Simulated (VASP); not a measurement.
# Mg3Zn (Pm-3m) in VASP: further runs

One crystal, Mg3Zn, is run at these levels: PBEsol; tasks: single point.

Program: VASP 6.6.1. These are calculated values, not measurements. Logs are shortened: lines on timing, memory, paths and dates and some standing lists are left out, and cuts for length are marked.

## (1) Starting point

It takes space group Pm-3m (No. 221, cubic). The conventional cell has a = 4.240 Å, b = 4.240 Å, c = 4.240 Å, α = 90.00°, β = 90.00°, γ = 90.00°. Mg (site symmetry 4/mmm) is surrounded by 8 Mg at 3.00 Å and 4 Zn at 3.00 Å. Zn (site symmetry m-3m) is surrounded by 12 Mg at 3.00 Å.

The cell comes from a database or a generator and needn't be the stable form of this composition.

## (2) Single point, PBEsol

INCAR

```
  PREC = Accurate
  ENCUT = 520
  EDIFF = 1E-6
  ISMEAR = 0
  SIGMA = 0.1
  LREAL = F
  LASPH = T
  NELM = 100
  ALGO = Normal
  ISIF = 2
  LWAVE = F
  LCHARG = T
  GGA = PS
  LELF = T
  LVHAR = T
  NBANDS = 17
```

KPOINTS

```
Automatic mesh
0
Gamma
  6 6 6
```

POSCAR

```
Mg3Zn
1.0
    4.2395865870      0.0000000000      0.0000000000
    0.0000000000      4.2395865870      0.0000000000
    0.0000000000      0.0000000000      4.2395865870
Mg Zn
3 1
Direct
    0.5000000000      0.5000000000      0.0000000000
    0.5000000000      0.0000000000      0.5000000000
    0.0000000000      0.5000000000      0.5000000000
    0.0000000000      0.0000000000      0.0000000000
```

Potentials or basis: VASP PAW PBE potentials, release 64 (Mg, Zn).

Command:

```
$ cat potpaw_PBE.64/Mg/POTCAR potpaw_PBE.64/Zn/POTCAR > POTCAR
$ mpirun -np 1 vasp_std > vasp.out
```

OUTCAR:

```text
PREC = Accurate
   ENCUT = 520
   EDIFF = 1E-6
   ISMEAR = 0
   LREAL = F
   LASPH = T
   NELM = 100
   ISIF = 2
   GGA = PS

 ion  position               nearest neighbor table
   1  0.500  0.500  0.000-   2 3.00   3 3.00   4 3.00   2 3.00   3 3.00   2 3.00   4 3.00   2 3.00
                             3 3.00   4 3.00   3 3.00   4 3.00
   2  0.500  0.000  0.500-   1 3.00   3 3.00   4 3.00   1 3.00   4 3.00   1 3.00   3 3.00   1 3.00
                             3 3.00   4 3.00   4 3.00   3 3.00
   3  0.000  0.500  0.500-   1 3.00   2 3.00   4 3.00   1 3.00   4 3.00   2 3.00   4 3.00   4 3.00
                             1 3.00   2 3.00   1 3.00   2 3.00
   4  0.000  0.000  0.000-   1 3.00   2 3.00   3 3.00   2 3.00   3 3.00   1 3.00   3 3.00   3 3.00
                             1 3.00   2 3.00   2 3.00   1 3.00

  LATTYP: Found a simple cubic cell.
 ALAT       =     4.2395865870

  Lattice vectors:

 A1 = (   4.2395865870,   0.0000000000,   0.0000000000)
 A2 = (   0.0000000000,   4.2395865870,   0.0000000000)
 A3 = (   0.0000000000,   0.0000000000,   4.2395865870)

Analysis of symmetry for initial positions (statically):
=====================================================================
 Subroutine PRICEL returns:
 Original cell was already a primitive cell.

 Routine SETGRP: Setting up the symmetry group for a
 simple cubic supercell.

 Subroutine GETGRP returns: Found 48 space group operations
 (whereof 48 operations were pure point group operations)
 out of a pool of 48 trial point group operations.

The static configuration has the point symmetry O_h .

Analysis of symmetry for dynamics (positions and initial velocities):
=====================================================================
 Subroutine PRICEL returns:
 Original cell was already a primitive cell.

 Routine SETGRP: Setting up the symmetry group for a
 simple cubic supercell.

 Subroutine GETGRP returns: Found 48 space group operations
 (whereof 48 operations were pure point group operations)
 out of a pool of 48 trial point group operations.

The dynamic configuration has the point symmetry O_h .

 Subroutine INISYM returns: Found 48 space group operations
 (whereof 48 operations are pure point group operations),
 and found     1 'primitive' translations

----------------------------------------------------------------------------------------

                                     Primitive cell

  volume of cell :      76.2027

  direct lattice vectors                    reciprocal lattice vectors
     4.239586587  0.000000000  0.000000000     0.235872055  0.000000000  0.000000000
     0.000000000  4.239586587  0.000000000     0.000000000  0.235872055  0.000000000
     0.000000000  0.000000000  4.239586587     0.000000000  0.000000000  0.235872055

  length of vectors
     4.239586587  4.239586587  4.239586587     0.235872055  0.235872055  0.235872055

  position of ions in fractional coordinates (direct lattice)
     0.500000000  0.500000000  0.000000000
     0.500000000  0.000000000  0.500000000
     0.000000000  0.500000000  0.500000000
     0.000000000  0.000000000  0.000000000

  ion indices of the primitive-cell ions
   primitive index   ion index
                 1           1
                 2           2
                 3           3
                 4           4

----------------------------------------------------------------------------------------

 KPOINTS: Automatic mesh

Automatic generation of k-mesh.
 Grid dimensions read from file:
 generate k-points for:    6    6    6

 Generating k-lattice:

  Cartesian coordinates                     Fractional coordinates (reciprocal lattice)
     0.039312009  0.000000000  0.000000000     0.166666667  0.000000000  0.000000000
     0.000000000  0.039312009  0.000000000     0.000000000  0.166666667  0.000000000
     0.000000000  0.000000000  0.039312009     0.000000000  0.000000000  0.166666667

  Length of vectors
     0.039312009  0.039312009  0.039312009

  Shift w.r.t. Gamma in fractional coordinates (k-lattice)
     0.000000000  0.000000000  0.000000000

 Subroutine IBZKPT returns following result:
 ===========================================

 Found     20 irreducible k-points:

 Following reciprocal coordinates:
            Coordinates               Weight
  0.000000  0.000000  0.000000      1.000000
  0.166667  0.000000  0.000000      6.000000
  0.333333  0.000000  0.000000      6.000000
  0.500000  0.000000  0.000000      3.000000
  0.166667  0.166667  0.000000     12.000000
  0.333333  0.166667  0.000000     24.000000
[... 12 lines left out ...]
  0.500000  0.500000  0.333333      6.000000
  0.500000  0.500000  0.500000      1.000000
   k-points           NKPTS =     20   k-points in BZ     NKDIM =     20   number of bands    NBANDS=     17
   number of dos      NEDOS =    301   number of ions     NIONS =      4
   total plane-waves  NPLWV =  32768
   dimension x,y,z NGX =    32 NGY =   32 NGZ =   32
   dimension x,y,z NGXF=    64 NGYF=   64 NGZF=   64
   ions per type =               3   1
   NGX,Y,Z   is equivalent  to a cutoff of  12.55, 12.55, 12.55 a.u.
   NGXF,Y,Z  is equivalent  to a cutoff of  25.10, 25.10, 25.10 a.u.
 SYSTEM =  unknown system
   PREC   = accura    normal or accurate (medium, high low for compatibility)
   ISTART =      0    job   : 0-new  1-cont  2-samecut
   ICHARG =      2    charge: 1-file 2-atom 10-const
   ISPIN  =      1    spin polarized calculation?
   LNONCOLLINEAR =      F non collinear calculations
   LSORBIT =      F    spin-orbit coupling
   LASPH  =      T    aspherical Exc in radial PAW
   ENCUT  =  520.0 eV  38.22 Ry    6.18 a.u.   7.88  7.88  7.88*2*pi/ulx,y,z
   NELM   =    100;   NELMIN=  2; NELMDL= -5     # of ELM steps
   EDIFF  = 0.1E-05   stopping-criterion for ELM
   LREAL  =      F    real-space projection
   EDIFFG = 0.1E-04   stopping-criterion for IOM
   NSW    =      0    number of steps for IOM
   IBRION =     -1    ionic relax: 0-MD 1-quasi-New 2-CG
   NFREE  =      0    steps in history (QN), initial steepest desc. (CG)
   ISIF   =      2    stress and relaxation
   ISYM   =      2    0-nonsym 1-usesym 2-fastsym
   POTIM  = 0.5000    time-step for ionic-motion
   TEBEG  =    0.0;   TEEND  =   0.0 temperature during run
   PSTRESS=    0.0 pullay stress
   NELECT =      18.0000    total number of electrons
   NUPDOWN=      -1.0000    fix difference up-down
   EMIN   =  10.00;   EMAX   =-10.00  energy-range for DOS
   EFERMI =   0.00;   METHOD = LEGACY
   ISMEAR =     0;   SIGMA  =   0.10  broadening in eV -4-tet -1-fermi 0-gaus
   EFERMI_NEDOS =   21; number of points for ismear=-14 and -15
   IALGO  =     38    algorithm
   IMIX   =      4    mixing-type and parameters
     AMIX     =   0.40;   BMIX     =  1.00
     AMIX_MAG =   1.60;   BMIX_MAG =  1.00
  volume/ion in A,a.u.               =      19.05       128.56
  Fermi-wavevector in a.u.,A,eV,Ry     =   1.011988  1.912381 13.934003  1.024120
  Thomas-Fermi vector in A             =   2.145071
   LORBIT       =      0    0 simple, 1 ext, 2 COOP (PROOUT), +10 PAW based schemes
   GGA     = PS    functional components
   LHFCALC =     F    Hartree Fock is set to
   AEXX    =    0.0000 exact exchange contribution
   IVDW    =     0    specifies the selected vdW correction
   LEPSILON=     F    determine dielectric tensor
   LRPA    =     F    only Hartree local field effects (RPA)
 non-spin polarized calculation
 Gauss-broadening in eV      SIGMA  =   0.10
  energy-cutoff  :      520.00
  volume of cell :       76.20
 maximum number of plane-waves:      2103
 NGX is ok and might be reduce to    32
   NGX = 15   NGY = 15   NGZ = 15

 number of electron      18.0000033 magnetization

 Free energy of the ion-electron system (eV)
  ---------------------------------------------------
  ext. energy  EPLUGINS =         0.00000000
  ---------------------------------------------------
  free energy    TOTEN  =        -6.76822156 eV

  energy without entropy =       -6.75509765  energy(sigma->0) =       -6.76165961

 E-fermi :   2.9989     XC(G=0):  -9.4888

 val. band max:        2.9862325627   @ k =   0.1667   0.0000   0.0000
 cond. band min:       3.0666686018   @ k =   0.5000   0.1667   0.0000
 fundamental gap:      0.0804360391
 Fermi energy:         2.9989474778

 k-point     1 :       0.0000    0.0000    0.0000
  band No.  band energies     occupation
      1      -4.9627      2.00000
      2      -4.1242      2.00000
      3      -4.1242      2.00000
      4      -4.0531      2.00000
      5      -4.0531      2.00000
      6      -4.0531      2.00000
[... 9 lines left out ...]
     16      10.5061      0.00000
     17      10.5061      0.00000

 k-point     2 :       0.1667    0.0000    0.0000
  band No.  band energies     occupation
      1      -4.7329      2.00000
      2      -4.1210      2.00000
      3      -4.1071      2.00000
      4      -4.0611      2.00000
      5      -4.0611      2.00000
      6      -4.0520      2.00000
[... 9 lines left out ...]
     16      10.3166      0.00000
     17      10.6524      0.00000

 k-point     3 :       0.3333    0.0000    0.0000
  band No.  band energies     occupation
      1      -4.1940      2.00000
      2      -4.1147      2.00000
      3      -4.0771      2.00000
      4      -4.0771      2.00000
      5      -4.0500      2.00000
      6      -3.9256      2.00000
[... 9 lines left out ...]
     16       9.7340      0.00000
     17      11.2141      0.00000

 k-point     4 :       0.5000    0.0000    0.0000
  band No.  band energies     occupation
      1      -4.1209      2.00000
      2      -4.1115      2.00000
      3      -4.0850      2.00000
      4      -4.0850      2.00000
      5      -4.0489      2.00000
      6      -3.0606      2.00000
[... 9 lines left out ...]
     16      11.7507      0.00000
     17      12.3982      0.00000
[... 263 lines left out ...]
      1      -4.1438      2.00000
      2      -4.1287      2.00000
      3      -4.1156      2.00000
      4      -4.0300      2.00000
      5      -4.0112      2.00000
      6      -1.4218      2.00000
[... 9 lines left out ...]
     16      12.4124      0.00000
     17      13.1588      0.00000

 k-point    19 :       0.5000    0.5000    0.3333
  band No.  band energies     occupation
      1      -4.1530      2.00000
      2      -4.1288      2.00000
      3      -4.1288      2.00000
      4      -4.0207      2.00000
      5      -3.9977      2.00000
      6      -0.7241      2.00000
[... 9 lines left out ...]
     16      13.4446      0.00000
     17      13.5223      0.00000

 k-point    20 :       0.5000    0.5000    0.5000
  band No.  band energies     occupation
      1      -4.1445      2.00000
      2      -4.1445      2.00000
      3      -4.1445      2.00000
      4      -3.9976      2.00000
      5      -3.9976      2.00000
      6      -0.0460      2.00000
[... 9 lines left out ...]
     16      15.6402      0.00000
     17      16.0791      0.00000

------------------------ aborting loop because EDIFF is reached ----------------------------------------

  FORCE on cell =-STRESS in cart. coord.  units (eV):
  Direction    XX          YY          ZZ          XY          YZ          ZX
  --------------------------------------------------------------------------------------
  -------------------------------------------------------------------------------------
  Total        0.8175622      0.8175622      0.8175622      0.0000000     -0.0000000     -0.0000000
  in kB       17.1894053     17.1894053     17.1894053      0.0000000     -0.0000000     -0.0000000
  external PRESSURE =      17.1894053 kB  Pullay stress =       0.0000000 kB

 VOLUME and BASIS-vectors are now :
 -----------------------------------------------------------------------------
  energy-cutoff  :      520.00
  volume of cell :       76.20
      direct lattice vectors                 reciprocal lattice vectors
     4.239586587  0.000000000  0.000000000     0.235872055  0.000000000  0.000000000
     0.000000000  4.239586587  0.000000000     0.000000000  0.235872055  0.000000000
     0.000000000  0.000000000  4.239586587     0.000000000  0.000000000  0.235872055

 POSITION                                       TOTAL-FORCE (eV/Angst)
 -----------------------------------------------------------------------------------
      2.11979      2.11979      0.00000         0.000000      0.000000      0.000000
      2.11979      0.00000      2.11979         0.000000      0.000000      0.000000
      0.00000      2.11979      2.11979         0.000000      0.000000      0.000000
      0.00000      0.00000      0.00000         0.000000      0.000000      0.000000
 -----------------------------------------------------------------------------------
    total drift:                                0.000000      0.000000      0.000000

  FREE ENERGIE OF THE ION-ELECTRON SYSTEM (eV)
  ---------------------------------------------------
  free  energy   TOTEN  =        -6.7682215605 eV

  energy  without entropy=       -6.7550976529  energy(sigma->0) =       -6.76165961
```

Run time: 8.7 s. Hardware: 1 thread of Intel Xeon 6975P-C (Granite Rapids), shared host; peak memory 0.18 GiB.

What came out:

```
Free energy            : -6.7682 eV
Pressure               : 1.7 GPa
Band gap on the k mesh : none (metal or under the smearing width)
```

Caveat: the PAW data sets were made with another functional, which shifts forces and pressure a little.

[end of part 1 of 3]
